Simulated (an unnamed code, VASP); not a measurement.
# CaF2 (Fluorite) in two plane-wave programs, part 2 of 2

One calculation is typed for both programs; each brings its own data sets and cutoff. How far apart do they land? The cell is taken from a series of VASP runs on this material, whose earlier steps may have relaxed, scaled or displaced it; both programs get it as it stands.

VASP 6.6.1 and the unnamed code.

So far. Step 4 (Comparison): The walks stopped with -0.01 GPa left in the unnamed code and 0.02 GPa in VASP; each walk ends within a tolerance, so the volume difference is uncertain by about these residues over the bulk modulus, most in soft cells.

## (5) VASP: zone-centre phonons, PBEsol

Level of this step: PBEsol; plane waves and PAW (Ca_sv, F) (VASP).

Second derivatives magnify differences that forces hide, and they need a tight electronic threshold. The cell compared in this pair holds 39.97 Å³, against 40.74 Å³ for the pair before.

INCAR

```
SYSTEM = CaF2
PREC = Accurate
ENCUT = 520
EDIFF = 1E-08
NELM = 100
ISMEAR = 0
SIGMA = 0.03
LREAL = .FALSE.
ALGO = Normal
GGA = PS
NBANDS = 18
LORBIT = 11
LWAVE = .FALSE.
LCHARG = .FALSE.
KPAR = 4
IBRION = 8
LEPSILON = .TRUE.
ISIF = 2
```

POSCAR

```
CaF2
1.0
    0.0000000000      2.7137010984      2.7137010984
    2.7137010984      0.0000000000      2.7137010984
    2.7137010984      2.7137010984      0.0000000000
Ca F
1 2
Direct
    0.0000000000      0.0000000000      0.0000000000
    0.7500000000      0.7500000000      0.7500000000
    0.2500000000      0.2500000000      0.2500000000
```

KPOINTS

```
Automatic mesh
0
Gamma
10 10 10
0 0 0
```

Potentials, in the order of the species: Ca_sv and F (PBE family, release 64).

The run is started by

```console
> mpirun -np 4 vasp_std
```

Numbers of over 12 decimals in the logs are rounded to 6 here.

Output:

```text
[banner, memory and clock lines left out]
running    4 mpi-ranks, on    1 nodes
[...]
[... a notice as in an earlier step ...]

 LDA part: xc-table for (Slater+PW92), standard interpolation
 POSCAR, INCAR and KPOINTS ok, starting setup
[...]
entering main loop
       N       E                     dE             d eps       ncg     rms          rms(c)
DAV:   1     0.214012650806E+03    0.21401E+03   -0.13710E+04  1692   0.135E+03
DAV:   2    -0.818627845526E+01   -0.22220E+03   -0.21663E+03  2096   0.359E+02
DAV:   3    -0.185899691839E+02   -0.10404E+02   -0.10373E+02  1848   0.836E+01
DAV:   4    -0.189810110654E+02   -0.39104E+00   -0.39070E+00  2810   0.126E+01
[...]
DAV:  13    -0.179002967385E+02    0.29370E-06   -0.32981E-06  2216   0.139E-02    0.310E-03
DAV:  14    -0.179002964360E+02    0.30243E-06   -0.67119E-07  2006   0.745E-03    0.344E-04
DAV:  15    -0.179002964416E+02   -0.55247E-08   -0.28452E-08  2014   0.156E-03
   1 F= -.17900296E+02 E0= -.17900296E+02  d E =-.594238E-11
[...]
RMM:  27    -0.410259338707E+00   -0.34733E-08    0.47502E-08  7417   0.868E-05    0.302E-06
 first order change of Fermi-energy   0.29659E-04
 force on displaced ion       1 direction 1 :  -4.622   0.000   0.000
 Born effective charge ion    1 direction 1 :   2.370   0.000   0.000
 Linear response progress:
  Degree of freedom:   2/  2
       N       E                     dE             d eps       ncg     rms          rms(c)
RMM:   1    -0.541279524450E+00   -0.54128E+00    0.52144E-01 12098   0.447E+00
RMM:   2    -0.529836943717E+00    0.11443E-01   -0.16158E-02 10267   0.947E-01    0.834E-02
RMM:   3    -0.531207290166E+00   -0.13703E-02   -0.13780E-03 12559   0.202E-01    0.457E-02
RMM:   4    -0.532977218803E+00   -0.17699E-02   -0.58970E-04 12216   0.130E-01    0.113E-02
[...]
RMM:  14    -0.533086950185E+00   -0.29759E-07   -0.36744E-08 16376   0.502E-05    0.533E-06
RMM:  15    -0.533086990397E+00   -0.40212E-07   -0.65716E-10 15822   0.259E-05    0.157E-06
RMM:  16    -0.533086989746E+00    0.65097E-09    0.13878E-08 16040   0.138E-05    0.138E-06
 first order change of Fermi-energy   0.46973E-04
 force on displaced ion       2 direction 1 :  -4.705  -0.000  -0.000
 Born effective charge ion    2 direction 1 :  -1.186   0.000   0.000
 Born effective charges drift removed
 Linear response finished
```

From OUTCAR (step 5):

```text
  Total       -0.0098216     -0.0098216     -0.0098216      0.0000000      0.0000000      0.0000000
  in kB       -0.3937108     -0.3937108     -0.3937108      0.0000000      0.0000000      0.0000000
  external PRESSURE =      -0.3937108 kB  Pullay stress =       0.0000000 kB

 POSITION                                       TOTAL-FORCE (eV/Angst)
 -----------------------------------------------------------------------------------
      0.00000      0.00000      0.00000         0.000000      0.000000      0.000000
      4.07055      4.07055      4.07055         0.000000     -0.000000     -0.000000
      1.35685      1.35685      1.35685        -0.000000     -0.000000      0.000000
 -----------------------------------------------------------------------------------
    total drift:                                0.000000     -0.000000      0.000000

 MACROSCOPIC STATIC DIELECTRIC TENSOR (including local field effects in DFT)
 ------------------------------------------------------
           2.311799    -0.000000    -0.000000
          -0.000000     2.311799    -0.000000
           0.000000     0.000000     2.311799
 ------------------------------------------------------

 MACROSCOPIC STATIC DIELECTRIC TENSOR IONIC CONTRIBUTION
 ------------------------------------------------------
           5.517389     0.000000    -0.000000
           0.000000     5.517389    -0.000000
          -0.000000    -0.000000     5.517389
 ------------------------------------------------------

[... 1 part as in an earlier step ...]

[... 1 further part left out ...]
```

Energies printed during the response cycles are not total energies of the cell.

## (6) the unnamed code: zone-centre phonons, PBEsol

The same cell, functional and mesh now go to the unnamed code, which takes its cutoff from its data sets.

The cell is taken from a series of VASP runs on this material, whose earlier steps may have relaxed, scaled or displaced it; both programs get it as it stands.

input.yaml

```yaml
crystal:
  lattice:
    - [0.0, 2.7137010984, 2.7137010984]
    - [2.7137010984, 0.0, 2.7137010984]
    - [2.7137010984, 2.7137010984, 0.0]
  atoms:
    - { symbol: Ca, position: [0.0, 0.0, 0.0] }
    - { symbol: F, position: [0.75, 0.75, 0.75] }
    - { symbol: F, position: [0.25, 0.25, 0.25] }
hamiltonian:
  xc: pbesol
  pseudopotentials: { kind: paw }
kpoints:
  mp_grid: { grid: [10, 10, 10] }
scf:
  occupations: { method: fixed }
phonons:
  method: dfpt
  qpoints: [[0, 0, 0]]
  dielectric: true
  rigid_motions: translations
```

The run is started by

```console
> dft run input.yaml --threads 4 --pin off --max-ram 9216MiB --backend cpu --events-out ev --progress --plain --runs-dir out
```

Output:

```text
[...]
Crystal: 3 atoms, lattice volume = 39.968 Å³
Basis set: ecut = 420 eV, 749 PW (Γ), exchange–correlation on 54×54×54 points (8 copies of the dense FFT grid, shifted against one another)
Bands: 16, of which v1, the nominal top of the filled ones, is band 12 counted from 1 (11 counted from 0)
Symmetry: 48 space group operations
k-points: 171 of 1000 (irreducible under 4 space group operations, time reversal used)
[...]
ω (cm⁻¹)  modes    IR ((D/Å)²/amu)
        246.37      2            13.3365
        316.90      3             0.0000
        462.58      1             6.6682
--- Phonons (arbitrary-q DFPT): 1 explicit q-point ---
  q = [0, 0, 0] (of the zone-centre solve; hermiticity 4.64e-7, symmetrization 6.76e-9): -0.00 -0.00 0.00 246.37 246.37 246.37 316.90 316.90 316.90
  sum rule: each row above includes the acoustic sum rule's correction from the zone centre's row sums; it moved no ω² by more than (1.23 cm⁻¹)²
[key lines of the parts left out:]
SCF converged after 7 iterations
Free energy (F): -3400.887143 eV
Fermi energy:    3.396123 eV
```

Elapsed: 11 s, on 4 threads of Arm Neoverse V2, shared host; peak memory 0.67 GiB; 42 s of CPU time.

## (7) Differences

Compared:

```
                                     quantity  unnamed  VASP  difference
                                        ε∞ xx    2.32   2.31     +0.42 %
                                        ε∞ yy    2.32   2.31     +0.42 %
                                        ε∞ zz    2.32   2.31     +0.42 %
Born charge of Ca1 (mean of the diagonal) (e)    2.37   2.37        0.00
 Born charge of F2 (mean of the diagonal) (e)   -1.19  -1.19        0.00
                   optical mode 1 to 3 (cm⁻¹)   246.4  253.5     -2.80 %
                   optical mode 4 to 6 (cm⁻¹)   316.9  319.1     -0.68 %
```

Modes are paired by rising frequency and degeneracy, not by their patterns, so a pair may still set unlike modes beside each other.

## (8) Results

```
difference in volume (relaxation of cell and atoms, PBEsol)                                                          : -0.37 %
r.m.s. difference of the optical zone-centre modes, each program's sorted by frequency (zone-centre phonons, PBEsol) : 5.2 cm⁻¹
difference in optical mode 1 to 3 (zone-centre phonons, PBEsol)                                                      : -2.8 %
```

**Reading.** The difference in volume is -0.37 % (relaxation of cell and atoms, PBEsol), within the 1.2 % picked in this series as the mark of a large difference, as far as the stopping tolerances let one tell. Among the rows given in per cent, the largest difference of the zone-centre phonons, PBEsol pair is in optical mode 1 to 3, -2.8 %. Such differences can come from data sets, numerical settings and the points named under the comparisons, not from the functional's error against experiment.

[Lines on the potential files, build, host, timing and source positions are cut from VASP's logs without a mark.]

[Logs are printed without paths, hosts, clocks, repeated set-up lines and the standing remarks that a program may print on its own settings, such as how far it seeks lower states.]

[Hosts, paths, dates, database ids (printed as entryN), source tags and the programs' standing remarks are cut or masked in the printed files.]
